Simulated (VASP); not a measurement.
# InAu3 (P-6m2) in VASP: single point with PBEsol

Aim: the single point of InAu3 with PBEsol.

Program: VASP 6.6.1. These are calculated values, not measurements. Logs are shortened: lines on timing, memory, paths and dates and some standing lists are left out, and cuts for length are marked.

### Step 1. The cell of the first run

The structure is hexagonal, space group P-6m2 (No. 187). Conventional cell: a = 3.297 Å, b = 3.297 Å, c = 8.906 Å, α = 90.00°, β = 90.00°, γ = 120.00°. Within 3.7 Å of In (site symmetry -6m2) lie 6 Au at 2.81 Å and 6 In at 3.30 Å. Au (site symmetry -6m2) has 12 Au at 3.05 to 3.30 Å within 4.0 Å. Within 3.7 Å of Au (site symmetry 3m) lie 3 In at 2.81 Å and 9 Au at 3.05 to 3.30 Å.

### Step 2. Single point, PBEsol (strained)

INCAR

```
SYSTEM = InAu3
ALGO     = Fast           ! electronic algorithm
EDIFF    = 1E-6           ! SCF threshold, eV
ENCUT    = 520            ! plane-wave cutoff, eV
GGA      = PS             ! functional
ISIF     = 2              ! what is computed and relaxed
ISMEAR   = 0              ! smearing method
LASPH    = .TRUE.         ! aspherical terms in the spheres
LCHARG   = .TRUE.         ! write CHGCAR
LELF     = .TRUE.         ! ELF
LREAL    = .FALSE.        ! projectors in reciprocal space
LVHAR    = .TRUE.       
LWAVE    = .FALSE.        ! write WAVECAR
NBANDS   = 31             ! bands
NELM     = 100            ! most SCF steps
PREC     = Accurate       ! precision mode
SIGMA    = 0.1            ! smearing width, eV
```

KPOINTS

```
k-points
0
G
  15 15 6
  0 0 0
```

POSCAR

```
InAu3
1.0
    3.2974433383      0.0000000000      0.0000000000
   -1.6487216692      2.8556696985      0.0000000000
    0.0000000000      0.0000000000      8.9063134975
In Au
1 3
Direct
    0.6666666700      0.3333333300      0.0000000000
    0.6666666700      0.3333333300      0.5000000000
    0.3333333300      0.6666666700      0.2327813996
    0.3333333300      0.6666666700      0.7672186004
```

Potentials or basis: VASP PAW PBE potentials, release 64 (In_d, Au).

Run with:

```
cat potpaw_PBE.64/In_d/POTCAR potpaw_PBE.64/Au/POTCAR > POTCAR
mpirun -np 1 vasp_std > vasp.out
```

OUTCAR:

```text
SYSTEM = InAu3
   EDIFF = 1E-6
   ENCUT = 520
   GGA = PS
   ISIF = 2
   ISMEAR = 0
   LASPH = .TRUE.
   LREAL = .FALSE.
   NELM = 100
   PREC = Accurate

 ion  position               nearest neighbor table
   1  0.667  0.333  0.000-   3 2.81   4 2.81   3 2.81   4 2.81   3 2.81   4 2.81
   2  0.667  0.333  0.500-   3 3.05   4 3.05   3 3.05   4 3.05   3 3.05   4 3.05
   3  0.333  0.667  0.233-   1 2.81   1 2.81   1 2.81   2 3.05   2 3.05   2 3.05
   4  0.333  0.667  0.767-   1 2.81   1 2.81   1 2.81   2 3.05   2 3.05   2 3.05

  LATTYP: Found a hexagonal cell.
 ALAT       =     3.2974433383
 C/A-ratio  =     2.7009754479

  Lattice vectors:

 A1 = (   3.2974433383,   0.0000000000,   0.0000000000)
 A2 = (  -1.6487216692,   2.8556696985,   0.0000000000)
 A3 = (   0.0000000000,   0.0000000000,   8.9063134975)

Analysis of symmetry for initial positions (statically):
=====================================================================
 Subroutine PRICEL returns:
 Original cell was already a primitive cell.

 Routine SETGRP: Setting up the symmetry group for a
 hexagonal supercell.

 Subroutine GETGRP returns: Found 12 space group operations
 (whereof 12 operations were pure point group operations)
 out of a pool of 24 trial point group operations.

The static configuration has the point symmetry D_3h.

Analysis of symmetry for dynamics (positions and initial velocities):
=====================================================================
 Subroutine PRICEL returns:
 Original cell was already a primitive cell.

 Routine SETGRP: Setting up the symmetry group for a
 hexagonal supercell.

 Subroutine GETGRP returns: Found 12 space group operations
 (whereof 12 operations were pure point group operations)
 out of a pool of 24 trial point group operations.

The dynamic configuration has the point symmetry D_3h.

 Subroutine INISYM returns: Found 12 space group operations
 (whereof 12 operations are pure point group operations),
 and found     1 'primitive' translations

----------------------------------------------------------------------------------------

                                     Primitive cell

  volume of cell :      83.8655

  direct lattice vectors                    reciprocal lattice vectors
     3.297443338  0.000000000  0.000000000     0.303265257  0.175090278  0.000000000
    -1.648721669  2.855669698  0.000000000     0.000000000  0.350180555  0.000000000
[... 84 lines left out ...]
   LNONCOLLINEAR =      F non collinear calculations
   LSORBIT =      F    spin-orbit coupling
   LASPH  =      T    aspherical Exc in radial PAW
   ENCUT  =  520.0 eV  38.22 Ry    6.18 a.u.   6.13  6.13 16.56*2*pi/ulx,y,z
   NELM   =    100;   NELMIN=  2; NELMDL= -5     # of ELM steps
   EDIFF  = 0.1E-05   stopping-criterion for ELM
   LREAL  =      F    real-space projection
[... 7 lines left out ...]
   TEBEG  =    0.0;   TEEND  =   0.0 temperature during run
   PSTRESS=    0.0 pullay stress
   NELECT =      46.0000    total number of electrons
   NUPDOWN=      -1.0000    fix difference up-down
   EMIN   =  10.00;   EMAX   =-10.00  energy-range for DOS
   EFERMI =   0.00;   METHOD = LEGACY
   ISMEAR =     0;   SIGMA  =   0.10  broadening in eV -4-tet -1-fermi 0-gaus
   EFERMI_NEDOS =   21; number of points for ismear=-14 and -15
   IALGO  =     68    algorithm
   IMIX   =      4    mixing-type and parameters
     AMIX     =   0.40;   BMIX     =  1.00
     AMIX_MAG =   1.60;   BMIX_MAG =  1.00
  volume/ion in A,a.u.               =      20.97       141.49
  Fermi-wavevector in a.u.,A,eV,Ry     =   1.340087  2.532397 24.433795  1.795833
  Thomas-Fermi vector in A             =   2.468428
   LORBIT       =      0    0 simple, 1 ext, 2 COOP (PROOUT), +10 PAW based schemes
   GGA     = PS    functional components
   LHFCALC =     F    Hartree Fock is set to
   AEXX    =    0.0000 exact exchange contribution
   IVDW    =     0    specifies the selected vdW correction
   LEPSILON=     F    determine dielectric tensor
   LRPA    =     F    only Hartree local field effects (RPA)
 non-spin polarized calculation
 RMM-DIIS sequential band-by-band and
 Gauss-broadening in eV      SIGMA  =   0.10
  energy-cutoff  :      520.00
  volume of cell :       83.87
 maximum number of plane-waves:      2283
 NGX is ok and might be reduce to    28
   NGX = 13   NGY = 13   NGZ = 33

 number of electron      46.0000000 magnetization

 Free energy of the ion-electron system (eV)
  ---------------------------------------------------
  ext. energy  EPLUGINS =         0.00000000
  ---------------------------------------------------
  free energy    TOTEN  =       -14.22949968 eV

  energy without entropy =      -14.22410088  energy(sigma->0) =      -14.22680028

 E-fermi :   7.3322     XC(G=0): -11.6099

 val. band max:        7.3279542094   @ k =   0.4667   0.0667   0.1667
 cond. band min:       7.3384052598   @ k =   0.4000   0.2000   0.5000
 fundamental gap:      0.0104510503
 Fermi energy:         7.3321625624

 k-point     1 :       0.0000    0.0000    0.0000
  band No.  band energies     occupation
      1      -7.4359      2.00000
      2      -7.4359      2.00000
      3      -7.4299      2.00000
      4      -7.2137      2.00000
      5      -7.2137      2.00000
      6      -2.4243      2.00000
[... 805 lines left out ...]
     30      14.0960      0.00000
     31      14.2221      0.00000

 [... further k-points ...]

------------------------ aborting loop because EDIFF is reached ----------------------------------------

  FORCE on cell =-STRESS in cart. coord.  units (eV):
  Direction    XX          YY          ZZ          XY          YZ          ZX
  --------------------------------------------------------------------------------------
  -------------------------------------------------------------------------------------
  Total       -4.6699314     -4.6699314     -6.2754551      0.0000000     -0.0000000      0.0000000
  in kB      -89.2149824    -89.2149824   -119.8871174      0.0000000     -0.0000000      0.0000000
  external PRESSURE =     -99.4390274 kB  Pullay stress =       0.0000000 kB

 VOLUME and BASIS-vectors are now :
 -----------------------------------------------------------------------------
  energy-cutoff  :      520.00
  volume of cell :       83.87
      direct lattice vectors                 reciprocal lattice vectors
     3.297443338  0.000000000  0.000000000     0.303265257  0.175090278  0.000000000
    -1.648721669  2.855669698  0.000000000     0.000000000  0.350180555  0.000000000
     0.000000000  0.000000000  8.906313497     0.000000000  0.000000000  0.112279901

 POSITION                                       TOTAL-FORCE (eV/Angst)
 -----------------------------------------------------------------------------------
      1.64872      0.95189      0.00000         0.000000      0.000000      0.000000
      1.64872      0.95189      4.45316        -0.000000     -0.000000      0.000000
     -0.00000      1.90378      2.07322         0.000000      0.000000      0.769068
     -0.00000      1.90378      6.83309        -0.000000      0.000000     -0.769068
 -----------------------------------------------------------------------------------
    total drift:                                0.000001     -0.000000     -0.000000

  FREE ENERGIE OF THE ION-ELECTRON SYSTEM (eV)
  ---------------------------------------------------
  free  energy   TOTEN  =       -14.2294996768 eV

  energy  without entropy=      -14.2241008789  energy(sigma->0) =      -14.22680028
```

OSZICAR:

```text
N       E                     dE             d eps       ncg     rms          rms(c)
DAV:   1     0.402918747897E+03    0.40292E+03   -0.22140E+04  6710   0.174E+03
DAV:   2     0.169334073973E+02   -0.38599E+03   -0.35797E+03  7137   0.436E+02
DAV:   3    -0.146445316424E+02   -0.31578E+02   -0.30348E+02  7713   0.118E+02
DAV:   4    -0.154728429313E+02   -0.82831E+00   -0.82728E+00  7509   0.186E+01
DAV:   5    -0.155010591988E+02   -0.28216E-01   -0.28214E-01  9976   0.368E+00    0.998E+00
RMM:   6    -0.143008760393E+02    0.12002E+01   -0.36053E+00  7203   0.107E+01    0.654E+00
RMM:   7    -0.142402679925E+02    0.60608E-01   -0.22511E-01  9115   0.443E+00    0.382E+00
RMM:   8    -0.142304760056E+02    0.97920E-02   -0.11569E-01  7713   0.201E+00    0.627E-01
RMM:   9    -0.142293538072E+02    0.11222E-02   -0.18367E-02  9593   0.145E+00    0.192E-01
RMM:  10    -0.142295821151E+02   -0.22831E-03   -0.63689E-03 10234   0.524E-01    0.167E-01
RMM:  11    -0.142295582646E+02    0.23850E-04   -0.95343E-04 10511   0.223E-01    0.136E-01
RMM:  12    -0.142295328176E+02    0.25447E-04   -0.46705E-04  7631   0.142E-01    0.585E-02
RMM:  13    -0.142294976055E+02    0.35212E-04   -0.15009E-04  8124   0.107E-01    0.187E-02
RMM:  14    -0.142295002295E+02   -0.26240E-05   -0.36761E-05 11095   0.460E-02    0.185E-02
RMM:  15    -0.142295015620E+02   -0.13325E-05   -0.87472E-06  7786   0.171E-02    0.224E-02
RMM:  16    -0.142294997555E+02    0.18065E-05   -0.50149E-06  7281   0.164E-02    0.174E-02
RMM:  17    -0.142294996768E+02    0.78698E-07   -0.17035E-06  4160   0.988E-03
   1 F= -.14229500E+02 E0= -.14226800E+02  d E =-.539880E-02
```

stdout:

```text
POSCAR found type information on POSCAR InAu
 POSCAR found :  2 types and       4 ions
 scaLAPACK will be used
 -----------------------------------------------------------------------------
|                                                                             |
|                                                                             |
|     You enforced a specific xc type in the INCAR file but a different       |
|     I HOPE YOU KNOW WHAT YOU ARE DOING!                                     |
|                                                                             |
 -----------------------------------------------------------------------------

 LDA part: xc-table for (Slater+PW92), standard interpolation
 POSCAR, INCAR and KPOINTS ok, starting setup
 FFT: planning ... GRIDC
 FFT: planning ... GRID_SOFT
 FFT: planning ... GRID
 WAVECAR not read
 entering main loop
```

Wall time 8.3 min (1 thread of Intel Xeon Platinum 8259CL at 2.50GHz (Skylake/Cascade Lake), shared host); peak memory 0.4 GiB.

Results:

* Free energy: -14.2295 eV
* Pressure: -9.9 GPa
* Largest force: 0.769 eV/Å
* Band gap on the k mesh: zero (bands 23 and 24 overlap by 3.17 eV)

Forces on the atoms (eV/Å):
```
In   0.000  0.000  0.000
Au   0.000  0.000  0.000
Au   0.000  0.000  0.769
Au   0.000  0.000 -0.769
```

Stress tensor (GPa, compression positive):
```
 -8.92   0.00   0.00
  0.00  -8.92   0.00
  0.00   0.00 -11.99
```

Caveat: the cell differs from its parent crystal (strained); the cell stands under tension; the PAW data sets were made with another functional, which shifts forces and pressure a little; spin-orbit coupling is left out, which moves the levels of the heavy elements.
